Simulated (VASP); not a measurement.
# GaCo: magnetic orders, part 3 of 4

Wanted: the lowest of several collinear orders of GaCo. The start is a cell from a database of measured crystal structures.

VASP 6.6.1, plane waves and PAW; the level of theory is named at each step.

Still holding for the runs below: The magnetic state follows from one typed start and may not be the lowest. The k-mesh is coarse for a metal.

So far, largest spin moment in the PAW sphere (μB): step 2 (relax in the ferromagnetic state) 0.316. The relaxed cell has a = 2.826 Å (conventional setting).

## Step 4: Magnetic order, start order AFM 1, signs +--+-++-

This step: SCAN, spin-polarised, from moments of both signs; plane waves and PAW (Ga, Co) (VASP 6.6.1).

INCAR reads:

```
SYSTEM = GaCo
PREC = Accurate
ENCUT = 350
EDIFF = 1E-06
NELM = 150
ISMEAR = 1
SIGMA = 0.05
LREAL = .FALSE.
ALGO = Normal
METAGGA = SCAN
LASPH = .TRUE.
NBANDS = 76
ISPIN = 2
MAGMOM = 0 0 0 0 0 0 0 0 2 -2 -2 2 -2 2 2 -2
LMAXMIX = 4
LORBIT = 11
LWAVE = .FALSE.
LCHARG = .TRUE.
KPAR = 2
AMIX = 0.2
BMIX = 1E-04
AMIX_MAG = 0.8
BMIX_MAG = 1E-04
```

POSCAR reads:

```
GaCo
1.0
    5.6527840663      0.0000000000      0.0000000000
    0.0000000000      5.6527840663      0.0000000000
    0.0000000000      0.0000000000      5.6527840663
Ga Co
8 8
Direct
    0.2500000000      0.2500000000      0.2500000000
    0.2500000000      0.2500000000      0.7500000000
    0.2500000000      0.7500000000      0.2500000000
    0.2500000000      0.7500000000      0.7500000000
    0.7500000000      0.2500000000      0.2500000000
    0.7500000000      0.2500000000      0.7500000000
    0.7500000000      0.7500000000      0.2500000000
    0.7500000000      0.7500000000      0.7500000000
    0.0000000000      0.0000000000      0.0000000000
    0.0000000000      0.0000000000      0.5000000000
    0.0000000000      0.5000000000      0.0000000000
    0.0000000000      0.5000000000      0.5000000000
    0.5000000000      0.0000000000      0.0000000000
    0.5000000000      0.0000000000      0.5000000000
    0.5000000000      0.5000000000      0.0000000000
    0.5000000000      0.5000000000      0.5000000000
```

KPOINTS reads:

```
Automatic mesh
0
Gamma
3 3 3
0 0 0
```

PAW data sets: Ga and Co (PBE family, release 64).

Launch:

```console
$ mpirun -np 2 vasp_std
```

The program printed:

```text
[... set-up lines as in an earlier step ...]
 entering main loop
       N       E                     dE             d eps       ncg     rms          rms(c)
DAV:   1     0.445580462430E+03    0.44558E+03   -0.30343E+04  1216   0.110E+03
DAV:   2    -0.222869670139E+03   -0.66845E+03   -0.62314E+03  1216   0.294E+02
DAV:   3    -0.285076651374E+03   -0.62207E+02   -0.55467E+02  1348   0.109E+02
DAV:   4    -0.286945129010E+03   -0.18685E+01   -0.18425E+01  1368   0.199E+01
DAV:   5    -0.287002846942E+03   -0.57718E-01   -0.57683E-01  1788   0.254E+00    0.355E+01
DAV:   6    -0.272354154321E+03    0.14649E+02   -0.60246E+01  1488   0.741E+01    0.189E+01
DAV:   7    -0.272147314866E+03    0.20684E+00   -0.56529E+00  1540   0.261E+01    0.125E+01
DAV:   8    -0.272476822061E+03   -0.32951E+00   -0.11440E+00  1900   0.110E+01    0.594E+00
DAV:   9    -0.272443955578E+03    0.32866E-01   -0.38709E-01  1728   0.430E+00    0.294E+00
DAV:  10    -0.272514541914E+03   -0.70586E-01   -0.11032E-01  1804   0.384E+00    0.934E-01
DAV:  11    -0.272529178461E+03   -0.14637E-01   -0.35528E-02  1344   0.112E+00    0.585E-01
DAV:  12    -0.272543956938E+03   -0.14778E-01   -0.83605E-03  1820   0.100E+00    0.403E-01
DAV:  13    -0.272541693416E+03    0.22635E-02   -0.19375E-03  1696   0.336E-01    0.269E-01
DAV:  14    -0.272543218591E+03   -0.15252E-02   -0.24448E-03  1744   0.638E-01    0.146E-01
DAV:  15    -0.272543627344E+03   -0.40875E-03   -0.58009E-04  1784   0.226E-01    0.886E-02
DAV:  16    -0.272544446179E+03   -0.81883E-03   -0.21787E-04  1944   0.214E-01    0.444E-02
DAV:  17    -0.272545353297E+03   -0.90712E-03   -0.37509E-04  1936   0.270E-01    0.269E-02
DAV:  18    -0.272545796577E+03   -0.44328E-03   -0.34901E-04  1904   0.243E-01    0.279E-02
DAV:  19    -0.272545860750E+03   -0.64173E-04   -0.11568E-04  1728   0.692E-02    0.104E-02
DAV:  20    -0.272545924854E+03   -0.64104E-04   -0.13650E-05  1420   0.256E-02    0.590E-03
DAV:  21    -0.272545962926E+03   -0.38071E-04   -0.48491E-06  1248   0.191E-02    0.598E-03
DAV:  22    -0.272545990379E+03   -0.27454E-04   -0.31374E-06  1096   0.114E-02    0.934E-03
DAV:  23    -0.272545968313E+03    0.22067E-04   -0.22348E-06   928   0.168E-02    0.510E-03
DAV:  24    -0.272545961701E+03    0.66120E-05   -0.88490E-07   708   0.636E-03    0.231E-03
DAV:  25    -0.272545961353E+03    0.34754E-06   -0.25945E-07   704   0.322E-03
   1 F= -.27254596E+03 E0= -.27254491E+03  d E =-.314552E-02  mag=     0.0000
```

The job ended after 3.2 min (2 MPI ranks of AMD EPYC 9R45, shared host; peak memory 0.48 GiB).

From OUTCAR (step 4):

```text
The static configuration has the point symmetry O_h .

 Found      4 irreducible k-points:

   NELECT =      96.0000    total number of electrons

 E-fermi :   8.0707

 spin component 1
 k-point     1 :       0.0000    0.0000    0.0000
  band No.  band energies     occupation
    ...
     46       7.8566      1.00000
     47       7.8570      1.00000
     48       7.8573      1.00000
     49       7.8938      1.00000
     50       7.8945      1.00000
     51       8.2265     -0.00005
     52       8.2265     -0.00005
     53       8.2270     -0.00005
     54       9.5181      0.00000
     55      10.5761      0.00000
    ...

 k-point     2 :       0.3333    0.0000    0.0000
  band No.  band energies     occupation
    ...
     46       7.3380      1.00000
     47       7.8657      1.00000
     48       7.8842      1.00000
     49       8.0487      0.83454
     50       8.0489      0.83289
     51       8.2287     -0.00004
     52       8.2287     -0.00004
     53       8.4809     -0.00000
     54       9.4539      0.00000
     55       9.4540      0.00000
    ...

 k-point     3 :       0.3333    0.3333    0.0000
  band No.  band energies     occupation
    ...
     43       6.8162      1.00000
     44       6.9072      1.00000
     45       6.9930      1.00000
     46       7.0335      1.00000
     47       7.0336      1.00000
     48       8.2155     -0.00016
     49       8.2157     -0.00016
     50       8.2471     -0.00000
     51       8.3399     -0.00000
     52       8.5633     -0.00000
    ...

 k-point     4 :       0.3333    0.3333    0.3333
  band No.  band energies     occupation
    ...
     45       6.6748      1.00000
     46       6.7320      1.00000
     47       6.8556      1.00000
     48       6.8561      1.00000
     49       9.0146     -0.00000
     50       9.0147     -0.00000
     51       9.0150     -0.00000
     52       9.1876      0.00000
     53       9.1877      0.00000
     54       9.1878      0.00000
    ...

  Total        0.1520240      0.1520240      0.1520240     -0.0000000     -0.0000000     -0.0000000
  in kB        1.3484520      1.3484520      1.3484520     -0.0000000     -0.0000000     -0.0000000
  external PRESSURE =       1.3484520 kB  Pullay stress =       0.0000000 kB

 POSITION                                       TOTAL-FORCE (eV/Angst)
 -----------------------------------------------------------------------------------
      1.41320      1.41320      1.41320         0.000000     -0.000000      0.000000
      1.41320      1.41320      4.23959         0.000000     -0.000000      0.000000
      1.41320      4.23959      1.41320         0.000000      0.000000      0.000000
      1.41320      4.23959      4.23959         0.000000     -0.000000      0.000000
      4.23959      1.41320      1.41320        -0.000000     -0.000000      0.000000
      4.23959      1.41320      4.23959        -0.000000      0.000000      0.000000
      4.23959      4.23959      1.41320         0.000000     -0.000000      0.000000
      4.23959      4.23959      4.23959        -0.000000      0.000000      0.000000
      0.00000      0.00000      0.00000         0.000000     -0.000000      0.000000
      0.00000      0.00000      2.82639         0.000000     -0.000000     -0.000000
      0.00000      2.82639      0.00000        -0.000000      0.000000      0.000000
      0.00000      2.82639      2.82639         0.000000      0.000000     -0.000000
      2.82639      0.00000      0.00000         0.000000     -0.000000     -0.000000
      2.82639      0.00000      2.82639         0.000000      0.000000     -0.000000
      2.82639      2.82639      0.00000        -0.000000     -0.000000     -0.000000
      2.82639      2.82639      2.82639        -0.000000     -0.000000     -0.000000
 -----------------------------------------------------------------------------------
    total drift:                                0.000000      0.000000     -0.000000

  FREE ENERGIE OF THE ION-ELECTRON SYSTEM (eV)
  ---------------------------------------------------
  free  energy   TOTEN  =      -272.5459613532 eV

  energy  without entropy=     -272.5428158362  energy(sigma->0) =     -272.54491285

 total charge
# of ion       s       p       d       tot
------------------------------------------
    1        1.072   1.477   0.278   2.828
    2        1.072   1.477   0.278   2.828
    3        1.072   1.477   0.278   2.828
    4        1.072   1.477   0.278   2.828
    5        1.072   1.477   0.278   2.828
    6        1.072   1.477   0.278   2.828
    7        1.072   1.477   0.278   2.828
    8        1.072   1.477   0.278   2.828
    9        0.416   0.522   7.510   8.447
   10        0.416   0.522   7.510   8.447
   11        0.416   0.522   7.510   8.447
   12        0.416   0.522   7.510   8.447
   13        0.416   0.522   7.510   8.447
   14        0.416   0.522   7.510   8.447
   15        0.416   0.522   7.510   8.447
   16        0.416   0.522   7.510   8.447
--------------------------------------------------
tot         11.901  15.995  62.304  90.201

 magnetization (x)
# of ion       s       p       d       tot
------------------------------------------
    1        0.000   0.000   0.000   0.000
    2        0.000   0.000   0.000   0.000
    3        0.000   0.000   0.000   0.000
    4        0.000   0.000   0.000   0.000
    5        0.000   0.000   0.000   0.000
    6        0.000   0.000   0.000   0.000
    7        0.000   0.000   0.000   0.000
    8        0.000   0.000   0.000   0.000
    9        0.005   0.013   0.181   0.198
   10       -0.005  -0.013  -0.181  -0.198
   11       -0.005  -0.013  -0.181  -0.198
   12        0.005   0.013   0.181   0.198
   13       -0.005  -0.013  -0.181  -0.198
   14        0.005   0.013   0.181   0.198
   15        0.005   0.013   0.181   0.198
   16       -0.005  -0.013  -0.181  -0.198
--------------------------------------------------
tot          0.000   0.000   0.000   0.000

[... 8 parts as in an earlier step ...]

[... 3 further parts left out ...]
```

This step gave:

| Property | Result |
| --- | --- |
| electronic steps | 25 |
| free energy (TOTEN) | -272.5460 eV |
| energy at zero smearing | -272.5449 eV |
| Fermi energy | 8.071 eV |

Spin moment in the PAW sphere by atom:

```csv
atom,spin moment in the PAW sphere (μB)
Ga1,0.000
Ga2,0.000
Ga3,0.000
Ga4,0.000
Ga5,0.000
Ga6,0.000
Ga7,0.000
Ga8,0.000
Co9,0.198
Co10,-0.198
Co11,-0.198
Co12,0.198
Co13,-0.198
Co14,0.198
Co15,0.198
Co16,-0.198
```

Spin density in the ac plane at fractional y = 0.000, with atoms of Co within 0.2 Å of it.

Values in e/Å³, 16 rows by 16 columns, each cell a mean:
```
 0.20  0.10  0.03  0.01  0.00 -0.01 -0.06 -0.15 -0.19 -0.10 -0.03  0.00  0.00  0.01  0.06  0.15
 0.09  0.03  0.01  0.00  0.00  0.00 -0.01 -0.06 -0.09 -0.03 -0.01  0.00  0.00  0.00  0.01  0.06
 0.02  0.01  0.00  0.00  0.00  0.00  0.00 -0.01 -0.02 -0.01  0.00  0.00  0.00  0.00  0.00  0.01
 0.00  0.00  0.00  0.00  0.00  0.00  0.00  0.00  0.00  0.00  0.00  0.00  0.00  0.00  0.00  0.00
-0.01  0.00  0.00  0.00  0.00  0.00  0.00  0.00  0.01  0.00  0.00  0.00  0.00  0.00  0.00  0.00
-0.05 -0.02  0.00  0.00  0.00  0.00  0.01  0.03  0.05  0.02  0.00  0.00  0.00  0.00 -0.01 -0.03
-0.15 -0.06 -0.02  0.00  0.00  0.01  0.03  0.11  0.15  0.07  0.02  0.00  0.00 -0.01 -0.03 -0.10
-0.24 -0.15 -0.05 -0.01  0.00  0.02  0.09  0.19  0.23  0.15  0.05  0.01  0.00 -0.02 -0.09 -0.19
-0.20 -0.10 -0.03 -0.01  0.00  0.01  0.06  0.15  0.19  0.11  0.03  0.00  0.00 -0.01 -0.06 -0.15
-0.10 -0.03 -0.01  0.00  0.00  0.00  0.01  0.06  0.09  0.03  0.01  0.00  0.00  0.00 -0.01 -0.06
-0.02 -0.01  0.00  0.00  0.00  0.00  0.00  0.01  0.02  0.01  0.00  0.00  0.00  0.00  0.00 -0.01
 0.00  0.00  0.00  0.00  0.00  0.00  0.00  0.00  0.00  0.00  0.00  0.00  0.00  0.00  0.00  0.00
 0.01  0.00  0.00  0.00  0.00  0.00  0.00 -0.01 -0.01  0.00  0.00  0.00  0.00  0.00  0.00  0.01
 0.05  0.02  0.00  0.00  0.00  0.00 -0.01 -0.03 -0.05 -0.02  0.00  0.00  0.00  0.00  0.01  0.03
 0.15  0.06  0.02  0.00  0.00 -0.01 -0.03 -0.10 -0.15 -0.06 -0.02  0.00  0.00  0.01  0.03  0.10
 0.24  0.15  0.05  0.01  0.00 -0.02 -0.10 -0.20 -0.24 -0.15 -0.05 -0.01  0.00  0.02  0.09  0.20
```
Columns run along a (5.7 Å), rows up along c (5.7 Å). Atoms in or near the plane, at fractional coordinates: Co at (0.00, 0.00), Co at (0.00, 0.50), Co at (0.50, 0.00), Co at (0.50, 0.50).

Valence density in the ac plane at fractional y = 0.000, with atoms of Co within 0.2 Å of it. It is the smooth field of the valence electrons, not physical close to the nuclei.

Ten even steps from '_' (0.2 e/Å³) to '@' (8.5 e/Å³), each cell a mean:
```
##--________..**##==________..++
::..__________..::..__________..
________________________________
________________________________
________________________________
________________________________
++::________..==++::________..==
@@==________::##@@++________::##
##--________..**##==________..**
::..__________..::..__________..
________________________________
________________________________
________________________________
________________________________
++::________..--==::________..--
@@++________::##@@++________::##
```
Columns run along a (5.7 Å), rows up along c (5.7 Å). Atoms in or near the plane, at fractional coordinates: Co at (0.00, 0.00), Co at (0.00, 0.50), Co at (0.50, 0.00), Co at (0.50, 0.50).

The largest moment at the end is 0.20 μB, and the moments of the cell sum to 0.00 μB.

## Step 5: Magnetic order, start order AFM 2, signs ++----++

Changes to INCAR since step 4:

```diff
@@ -13,3 +13,3 @@
 ISPIN = 2
-MAGMOM = 0 0 0 0 0 0 0 0 2 -2 -2 2 -2 2 2 -2
+MAGMOM = 0 0 0 0 0 0 0 0 2 2 -2 -2 -2 -2 2 2
 LMAXMIX = 4
@@ -17,3 +17,3 @@
 LWAVE = .FALSE.
-LCHARG = .TRUE.
+LCHARG = .FALSE.
 KPAR = 2
```

POSCAR is that of step 4.

KPOINTS is that of step 4.

Launch:

```console
$ mpirun -np 2 vasp_std
```

The program printed:

```text
[... set-up lines as in an earlier step ...]
 entering main loop
       N       E                     dE             d eps       ncg     rms          rms(c)
DAV:   1     0.451949702239E+03    0.45195E+03   -0.30081E+04  1824   0.109E+03
DAV:   2    -0.222521678435E+03   -0.67447E+03   -0.62721E+03  1824   0.295E+02
DAV:   3    -0.285997018792E+03   -0.63475E+02   -0.56270E+02  2016   0.110E+02
DAV:   4    -0.287887592552E+03   -0.18906E+01   -0.18672E+01  2052   0.200E+01
[...]
DAV:  24    -0.272864665056E+03   -0.11618E-05   -0.16564E-08  1056   0.718E-04    0.330E-04
DAV:  25    -0.272864666103E+03   -0.10464E-05   -0.11895E-08  1056   0.796E-04    0.274E-04
DAV:  26    -0.272864666330E+03   -0.22708E-06   -0.57050E-09  1056   0.502E-04
   1 F= -.27286467E+03 E0= -.27286446E+03  d E =-.615543E-03  mag=     0.0000
```

The job ended after 3.7 min (2 MPI ranks; peak memory 0.52 GiB).

Parts of OUTCAR (step 5):

```text
  Total       -0.0171704     -0.0171704      8.7536874      0.0000000      0.0000000      0.0000000
  in kB       -0.1523013     -0.1523013     77.6451667      0.0000000      0.0000000      0.0000000
  external PRESSURE =      25.7801880 kB  Pullay stress =       0.0000000 kB

 POSITION                                       TOTAL-FORCE (eV/Angst)
 -----------------------------------------------------------------------------------
      1.41320      1.41320      1.41320        -0.000000      0.000000     -0.000000
      1.41320      1.41320      4.23959         0.000000      0.000000      0.000000
      1.41320      4.23959      1.41320         0.000000      0.000000     -0.000000
      1.41320      4.23959      4.23959        -0.000000     -0.000000      0.000000
      4.23959      1.41320      1.41320         0.000000     -0.000000     -0.000000
      4.23959      1.41320      4.23959        -0.000000     -0.000000      0.000000
      4.23959      4.23959      1.41320        -0.000000     -0.000000     -0.000000
      4.23959      4.23959      4.23959         0.000000     -0.000000     -0.000000
      0.00000      0.00000      0.00000         0.000000     -0.000000     -0.000000
      0.00000      0.00000      2.82639        -0.000000     -0.000000      0.000000
      0.00000      2.82639      0.00000        -0.000000     -0.000000      0.000000
      0.00000      2.82639      2.82639         0.000000      0.000000      0.000000
      2.82639      0.00000      0.00000         0.000000      0.000000     -0.000000
      2.82639      0.00000      2.82639        -0.000000      0.000000     -0.000000
      2.82639      2.82639      0.00000         0.000000      0.000000     -0.000000
      2.82639      2.82639      2.82639        -0.000000      0.000000      0.000000
 -----------------------------------------------------------------------------------
    total drift:                                0.000000      0.000000     -0.000000

  FREE ENERGIE OF THE ION-ELECTRON SYSTEM (eV)
  ---------------------------------------------------
  free  energy   TOTEN  =      -272.8646663297 eV

  energy  without entropy=     -272.8640507867  energy(sigma->0) =     -272.86446115

 magnetization (x)
# of ion       s       p       d       tot
------------------------------------------
    1        0.000   0.000   0.000   0.000
    2        0.000   0.000   0.000   0.000
    3        0.000   0.000   0.000   0.000
    4        0.000   0.000   0.000   0.000
    5        0.000   0.000   0.000   0.000
    6        0.000   0.000   0.000   0.000
    7        0.000   0.000   0.000   0.000
    8        0.000   0.000   0.000   0.000
    9        0.012   0.007   0.707   0.726
   10        0.012   0.007   0.707   0.726
   11       -0.012  -0.007  -0.707  -0.726
   12       -0.012  -0.007  -0.707  -0.726
   13       -0.012  -0.007  -0.707  -0.726
[...]
--------------------------------------------------
tot          0.000   0.000   0.000   0.000

[... 1 part as in an earlier step ...]

[... 2 further parts left out ...]
[key lines of the parts left out:]
E-fermi :   8.0900
```

Spin moment in the PAW sphere by atom:

```csv
atom,spin moment in the PAW sphere (μB)
Ga1,0.000
Ga2,0.000
Ga3,0.000
Ga4,0.000
Ga5,0.000
Ga6,0.000
Ga7,0.000
Ga8,0.000
Co9,0.726
Co10,0.726
Co11,-0.726
Co12,-0.726
Co13,-0.726
Co14,-0.726
Co15,0.726
Co16,0.726
```

The largest moment at the end is 0.73 μB, and the moments of the cell sum to 0.00 μB.

[end of part 3 of 4]

[Lines on the potential files, build, host, timing and source positions are cut from VASP's logs without a mark.]

[Logs are printed without paths, hosts, clocks, repeated set-up lines and the standing remarks that a program may print on its own settings, such as how far it seeks lower states.]

[Hosts, paths, dates, database ids (printed as entryN), source tags and the programs' standing remarks are cut or masked in the printed files.]

[Runs that stopped without an error message from VASP are left out.]

[In band tables of VASP the shares of atoms and orbitals are scaled to a sum of 1 inside the atoms' spheres.]
